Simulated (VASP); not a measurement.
# BaSO4 (F-43m) in VASP: further runs

Aim: see how the results for BaSO4 move with the level of theory and the settings. Levels: LDA, BLYP. Tasks: single point.

All numbers are computed with VASP 6.6.1; they aren't measurements. Logs are shortened: lines on timing, memory, paths and dates and some standing lists are left out, and cuts for length are marked.

## Step 1: The cell of the first run

It takes space group F-43m (No. 216, cubic). Conventional cell: a = 7.398 Å, b = 7.398 Å, c = 7.398 Å, α = 90.00°, β = 90.00°, γ = 90.00°. Ba (site symmetry -43m) has 12 O at 3.09 Å and 6 S at 3.70 Å within 4.1 Å. S (site symmetry -43m) has 4 O at 1.49 Å within 2.0 Å. Within 2.0 Å of O (site symmetry 3m) lie 1 S at 1.49 Å.

## Step 2: Single point, LDA

Input file INCAR:

```
SYSTEM = BaSO4
PREC = Accurate
ENCUT = 520
EDIFF = 1E-7
ISMEAR = 0
SIGMA = 0.01
LREAL = .FALSE.
LASPH = .TRUE.
NELM = 80
ALGO = Normal
ISIF = 2
LWAVE = .FALSE.
LCHARG = .TRUE.
GGA = CA
LELF = .TRUE.
LVHAR = .TRUE.
NBANDS = 29
```

Input file KPOINTS:

```
regular mesh
0
G
  4 4 4
  0 0 0
```

Input file POSCAR:

```
BaSO4
1.0
    0.0000000000      3.6987800000      3.6987800000
    3.6987800000      0.0000000000      3.6987800000
    3.6987800000      3.6987800000      0.0000000000
Ba S O
1 1 4
Direct
    0.5000000000      0.5000000000      0.5000000000
    0.0000000000      0.0000000000      0.0000000000
    0.1163880000      0.1163880000      0.1163880000
    0.6508360000      0.1163880000      0.1163880000
    0.1163880000      0.6508360000      0.1163880000
    0.1163880000      0.1163880000      0.6508360000
```

Potentials or basis: VASP PAW LDA potentials, release 64 (Ba_sv, S, O).

Command:

```bash
$ cat potpaw_LDA.64/Ba_sv/POTCAR potpaw_LDA.64/S/POTCAR potpaw_LDA.64/O/POTCAR > POTCAR
$ mpirun -np 1 vasp_std > vasp.out
```

OUTCAR:

```text
SYSTEM = BaSO4
   PREC = Accurate
   ENCUT = 520
   EDIFF = 1E-7
   ISMEAR = 0
   LREAL = .FALSE.
   LASPH = .TRUE.
   NELM = 80
   ISIF = 2
   GGA = CA

 ion  position               nearest neighbor table
   1  0.500  0.500  0.500-   3 3.09   5 3.09   3 3.09   4 3.09   3 3.09   4 3.09   5 3.09   6 3.09
                             5 3.09   6 3.09   6 3.09   4 3.09   2 3.70   2 3.70   2 3.70   2 3.70
   2  0.000  0.000  0.000-   3 1.49   4 1.49   5 1.49   6 1.49   1 3.70   1 3.70   1 3.70   1 3.70
                             1 3.70   1 3.70
   3  0.116  0.116  0.116-   2 1.49   1 3.09   1 3.09   1 3.09
   4  0.651  0.116  0.116-   2 1.49   1 3.09   1 3.09   1 3.09
   5  0.116  0.651  0.116-   2 1.49   1 3.09   1 3.09   1 3.09
   6  0.116  0.116  0.651-   2 1.49   1 3.09   1 3.09   1 3.09

  LATTYP: Found a face centered cubic cell.
 ALAT       =     7.3975600000

  Lattice vectors:

 A1 = (   0.0000000000,   3.6987800000,   3.6987800000)
 A2 = (   3.6987800000,   0.0000000000,   3.6987800000)
 A3 = (   3.6987800000,   3.6987800000,   0.0000000000)

Analysis of symmetry for initial positions (statically):
=====================================================================
 Subroutine PRICEL returns:
 Original cell was already a primitive cell.

 Routine SETGRP: Setting up the symmetry group for a
 face centered cubic supercell.

 Subroutine GETGRP returns: Found 24 space group operations
 (whereof 24 operations were pure point group operations)
 out of a pool of 48 trial point group operations.

The static configuration has the point symmetry T_d .

Analysis of symmetry for dynamics (positions and initial velocities):
=====================================================================
 Subroutine PRICEL returns:
 Original cell was already a primitive cell.

 Routine SETGRP: Setting up the symmetry group for a
 face centered cubic supercell.

 Subroutine GETGRP returns: Found 24 space group operations
 (whereof 24 operations were pure point group operations)
 out of a pool of 48 trial point group operations.

The dynamic configuration has the point symmetry T_d .

 Subroutine INISYM returns: Found 24 space group operations
 (whereof 24 operations are pure point group operations),
 and found     1 'primitive' translations

----------------------------------------------------------------------------------------

                                     Primitive cell

  volume of cell :     101.2058

  direct lattice vectors                    reciprocal lattice vectors
     0.000000000  3.698780000  3.698780000    -0.135179708  0.135179708  0.135179708
     3.698780000  0.000000000  3.698780000     0.135179708 -0.135179708  0.135179708
     3.698780000  3.698780000  0.000000000     0.135179708  0.135179708 -0.135179708

  length of vectors
     5.230864840  5.230864840  5.230864840     0.234138122  0.234138122  0.234138122

  position of ions in fractional coordinates (direct lattice)
     0.500000000  0.500000000  0.500000000
     0.000000000  0.000000000  0.000000000
     0.116388000  0.116388000  0.116388000
     0.650836000  0.116388000  0.116388000
     0.116388000  0.650836000  0.116388000
     0.116388000  0.116388000  0.650836000

  ion indices of the primitive-cell ions
   primitive index   ion index
                 1           1
                 2           2
                 3           3
                 4           4
                 5           5
                 6           6

----------------------------------------------------------------------------------------

 KPOINTS: regular mesh

Automatic generation of k-mesh.
 Grid dimensions read from file:
 generate k-points for:    4    4    4

 Generating k-lattice:

  Cartesian coordinates                     Fractional coordinates (reciprocal lattice)
    -0.033794927  0.033794927  0.033794927     0.250000000  0.000000000  0.000000000
     0.033794927 -0.033794927  0.033794927     0.000000000  0.250000000  0.000000000
     0.033794927  0.033794927 -0.033794927     0.000000000  0.000000000  0.250000000

  Length of vectors
     0.058534531  0.058534531  0.058534531

  Shift w.r.t. Gamma in fractional coordinates (k-lattice)
     0.000000000  0.000000000  0.000000000

 Subroutine IBZKPT returns following result:
 ===========================================

 Found      8 irreducible k-points:

 Following reciprocal coordinates:
            Coordinates               Weight
  0.000000  0.000000  0.000000      1.000000
  0.250000  0.000000  0.000000      8.000000
  0.500000  0.000000  0.000000      4.000000
  0.250000  0.250000  0.000000      6.000000
  0.500000  0.250000  0.000000     24.000000
 -0.250000  0.250000  0.000000     12.000000
  0.500000  0.500000  0.000000      3.000000
 -0.250000  0.500000  0.250000      6.000000
   k-points           NKPTS =      8   k-points in BZ     NKDIM =      8   number of bands    NBANDS=     29
   number of dos      NEDOS =    301   number of ions     NIONS =      6
   total plane-waves  NPLWV =  64000
   dimension x,y,z NGX =    40 NGY =   40 NGZ =   40
   dimension x,y,z NGXF=    80 NGYF=   80 NGZF=   80
   ions per type =               1   1   4
   NGX,Y,Z   is equivalent  to a cutoff of  12.71, 12.71, 12.71 a.u.
   NGXF,Y,Z  is equivalent  to a cutoff of  25.43, 25.43, 25.43 a.u.
 SYSTEM =  BaSO4
   PREC   = accura    normal or accurate (medium, high low for compatibility)
   ISTART =      0    job   : 0-new  1-cont  2-samecut
   ICHARG =      2    charge: 1-file 2-atom 10-const
   ISPIN  =      1    spin polarized calculation?
   LNONCOLLINEAR =      F non collinear calculations
   LSORBIT =      F    spin-orbit coupling
   LASPH  =      T    aspherical Exc in radial PAW
   ENCUT  =  520.0 eV  38.22 Ry    6.18 a.u.   9.73  9.73  9.73*2*pi/ulx,y,z
   NELM   =     80;   NELMIN=  2; NELMDL= -5     # of ELM steps
   EDIFF  = 0.1E-06   stopping-criterion for ELM
   LREAL  =      F    real-space projection
   EDIFFG = 0.1E-05   stopping-criterion for IOM
   NSW    =      0    number of steps for IOM
   IBRION =     -1    ionic relax: 0-MD 1-quasi-New 2-CG
   NFREE  =      0    steps in history (QN), initial steepest desc. (CG)
   ISIF   =      2    stress and relaxation
   ISYM   =      2    0-nonsym 1-usesym 2-fastsym
   POTIM  = 0.5000    time-step for ionic-motion
   TEBEG  =    0.0;   TEEND  =   0.0 temperature during run
   PSTRESS=    0.0 pullay stress
   NELECT =      40.0000    total number of electrons
   NUPDOWN=      -1.0000    fix difference up-down
   EMIN   =  10.00;   EMAX   =-10.00  energy-range for DOS
   EFERMI =   0.00;   METHOD = LEGACY
   ISMEAR =     0;   SIGMA  =   0.01  broadening in eV -4-tet -1-fermi 0-gaus
   EFERMI_NEDOS =   21; number of points for ismear=-14 and -15
   IALGO  =     38    algorithm
   IMIX   =      4    mixing-type and parameters
     AMIX     =   0.40;   BMIX     =  1.00
     AMIX_MAG =   1.60;   BMIX_MAG =  1.00
  volume/ion in A,a.u.               =      16.87       113.83
  Fermi-wavevector in a.u.,A,eV,Ry     =   1.201415  2.270345 19.638617  1.443398
  Thomas-Fermi vector in A             =   2.337224
   LORBIT       =      0    0 simple, 1 ext, 2 COOP (PROOUT), +10 PAW based schemes
   GGA     = CA    functional components
   LHFCALC =     F    Hartree Fock is set to
   AEXX    =    0.0000 exact exchange contribution
   IVDW    =     0    specifies the selected vdW correction
   LEPSILON=     F    determine dielectric tensor
   LRPA    =     F    only Hartree local field effects (RPA)
 non-spin polarized calculation
 Gauss-broadening in eV      SIGMA  =   0.01
  energy-cutoff  :      520.00
  volume of cell :      101.21
 maximum number of plane-waves:      2764
 NGX is ok and might be reduce to    40
   NGX = 19   NGY = 19   NGZ = 19

 number of electron      40.0000003 magnetization

 Free energy of the ion-electron system (eV)
  ---------------------------------------------------
  ext. energy  EPLUGINS =         0.00000000
  ---------------------------------------------------
  free energy    TOTEN  =       -42.72843226 eV

  energy without entropy =      -42.72843226  energy(sigma->0) =      -42.72843226

 E-fermi :   0.5866     XC(G=0):  -9.3958

 val. band max:        0.5313888479   @ k =   0.5000   0.0000   0.0000
 cond. band min:       4.6914926768   @ k =   0.0000   0.0000   0.0000
 fundamental gap:      4.1601038289
 Fermi energy:         0.5866288037

 k-point     1 :       0.0000    0.0000    0.0000
  band No.  band energies     occupation
      1     -25.1666      2.00000
      2     -22.1436      2.00000
      3     -17.7163      2.00000
      4     -17.7163      2.00000
      5     -17.7163      2.00000
      6     -10.2811      2.00000
[... 21 lines left out ...]
     28       9.3861      0.00000
     29       9.3861      0.00000

 k-point     2 :       0.2500    0.0000    0.0000
  band No.  band energies     occupation
      1     -25.1550      2.00000
      2     -22.1433      2.00000
      3     -17.7819      2.00000
      4     -17.7198      2.00000
      5     -17.7198      2.00000
      6     -10.3564      2.00000
[... 21 lines left out ...]
     28       9.5122      0.00000
     29       9.7624      0.00000

 k-point     3 :       0.5000    0.0000    0.0000
  band No.  band energies     occupation
      1     -25.1433      2.00000
      2     -22.1430      2.00000
      3     -17.8468      2.00000
      4     -17.7235      2.00000
      5     -17.7235      2.00000
      6     -10.4142      2.00000
[... 21 lines left out ...]
     28      10.1772      0.00000
     29      10.1773      0.00000

 k-point     4 :       0.2500    0.2500    0.0000
  band No.  band energies     occupation
      1     -25.1522      2.00000
      2     -22.1372      2.00000
      3     -17.8034      2.00000
      4     -17.7292      2.00000
      5     -17.7292      2.00000
      6     -10.3541      2.00000
[... 85 lines left out ...]
     28       9.8968      0.00000
     29      10.0258      0.00000

 k-point     7 :       0.5000    0.5000    0.0000
  band No.  band energies     occupation
      1     -25.1402      2.00000
      2     -22.1182      2.00000
      3     -17.9206      2.00000
      4     -17.7425      2.00000
      5     -17.7425      2.00000
      6     -10.2815      2.00000
[... 21 lines left out ...]
     28      10.1379      0.00000
     29      10.1390      0.00000

 k-point     8 :      -0.2500    0.5000    0.2500
  band No.  band energies     occupation
      1     -25.1390      2.00000
      2     -22.1241      2.00000
      3     -17.9187      2.00000
      4     -17.7441      2.00000
      5     -17.7264      2.00000
      6     -10.3503      2.00000
[... 21 lines left out ...]
     28       9.9793      0.00000
     29      10.0539      0.00000

------------------------ aborting loop because EDIFF is reached ----------------------------------------

  FORCE on cell =-STRESS in cart. coord.  units (eV):
  Direction    XX          YY          ZZ          XY          YZ          ZX
  --------------------------------------------------------------------------------------
  -------------------------------------------------------------------------------------
  Total       -4.0014778     -4.0014778     -4.0014778      0.0000000      0.0000000     -0.0000000
  in kB      -63.3469197    -63.3469197    -63.3469197      0.0000000      0.0000000     -0.0000000
  external PRESSURE =     -63.3469197 kB  Pullay stress =       0.0000000 kB

 VOLUME and BASIS-vectors are now :
 -----------------------------------------------------------------------------
  energy-cutoff  :      520.00
  volume of cell :      101.21
      direct lattice vectors                 reciprocal lattice vectors
     0.000000000  3.698780000  3.698780000    -0.135179708  0.135179708  0.135179708
     3.698780000  0.000000000  3.698780000     0.135179708 -0.135179708  0.135179708
     3.698780000  3.698780000  0.000000000     0.135179708  0.135179708 -0.135179708

 POSITION                                       TOTAL-FORCE (eV/Angst)
 -----------------------------------------------------------------------------------
      3.69878      3.69878      3.69878         0.000000      0.000000      0.000000
      0.00000      0.00000      0.00000         0.000000      0.000000      0.000000
      0.86099      0.86099      0.86099        -0.332459     -0.332459     -0.332459
      0.86099      2.83779      2.83779        -0.332459      0.332459      0.332459
      2.83779      0.86099      2.83779         0.332459     -0.332459      0.332459
      2.83779      2.83779      0.86099         0.332459      0.332459     -0.332459
 -----------------------------------------------------------------------------------
    total drift:                               -0.000003     -0.000003     -0.000004

  FREE ENERGIE OF THE ION-ELECTRON SYSTEM (eV)
  ---------------------------------------------------
  free  energy   TOTEN  =       -42.7284322642 eV

  energy  without entropy=      -42.7284322642  energy(sigma->0) =      -42.72843226
```

Wall time 61 s (1 thread of Intel Xeon 8259CL, shared host); peak memory 0.2 GiB.

Results:

```yaml
Free_energy: -42.7284 eV
Pressure: -6.3 GPa
Largest_force: 0.576 eV/Å
Band_gap_on_the_k_mesh: 4.16 eV (least direct gap 4.17 eV)
```

Forces on the atoms (eV/Å):
```
Ba   0.000  0.000  0.000
S    0.000  0.000  0.000
O   -0.332 -0.332 -0.332
O   -0.332  0.332  0.332
O    0.332 -0.332  0.332
O    0.332  0.332 -0.332
```

Levels at points of the mesh, in eV from the valence-band top:
```
           k point  band 18  band 19  band 20  band 21  band 22  band 23
(0.00, 0.00, 0.00)    -0.01    -0.01    -0.01     4.16     6.16     6.16
(0.50, 0.00, 0.00)    -0.67    -0.67     0.00     5.02     6.86     6.86
(0.50, 0.50, 0.00)    -0.72    -0.42    -0.42     5.28     5.83     6.89
```

Caveat: the cell stands under tension; spin-orbit coupling is left out, which moves the levels of the heavy elements.

## Step 3: Single point, BLYP

Input file INCAR:

```
SYSTEM = BaSO4
  PREC = Accurate
  ENCUT = 520
  EDIFF = 1E-7
  ISMEAR = 0
  SIGMA = 0.01
  LREAL = .FALSE.
  LASPH = .TRUE.
  NELM = 80
  ALGO = Normal
  ISIF = 2
  LWAVE = .FALSE.
  LCHARG = .FALSE.
  GGA = B5
  ALDAX = 1.0
  AGGAX = 1.0
  AGGAC = 1.0
  ALDAC = 0.0
  NBANDS = 29
```

KPOINTS is that of step 2.

POSCAR is that of step 2.

Potentials or basis: VASP PAW PBE potentials, release 64 (Ba_sv, S, O).

Command:

```bash
$ cat potpaw_PBE.64/Ba_sv/POTCAR potpaw_PBE.64/S/POTCAR potpaw_PBE.64/O/POTCAR > POTCAR
$ mpirun -np 1 vasp_std > vasp.out
```

Wall time 1.9 min (1 thread of Intel Xeon 8259CL, shared host); peak memory 0.24 GiB.

The run converged. Its results:

```yaml
Free_energy: -36.3545 eV
Pressure: 1.9 GPa
Largest_force: 0.115 eV/Å
Band_gap_on_the_k_mesh: 4.54 eV (least direct gap 4.55 eV)
```

Forces on the atoms (eV/Å):
```
Ba   0.000  0.000  0.000
S    0.000  0.000  0.000
O    0.067  0.067  0.067
O    0.067 -0.067 -0.067
O   -0.067  0.067 -0.067
O   -0.067 -0.067  0.067
```

Levels at points of the mesh, in eV from the valence-band top:
```csv
k point,band 17,band 18,band 19,band 20,band 21,band 22,band 23,band 24
"(0.00, 0.00, 0.00)",-1.72,-0.01,-0.01,-0.01,4.54,6.33,6.33,6.33
"(0.50, 0.00, 0.00)",-2.17,-0.65,-0.65,0.00,5.29,6.98,6.98,7.29
"(0.50, 0.50, 0.00)",-2.18,-0.69,-0.41,-0.41,5.54,6.03,7.00,7.00
```

Caveat: the PAW data sets were made with another functional, which shifts forces and pressure a little; spin-orbit coupling is left out, which moves the levels of the heavy elements. A k mesh can miss the band edges.
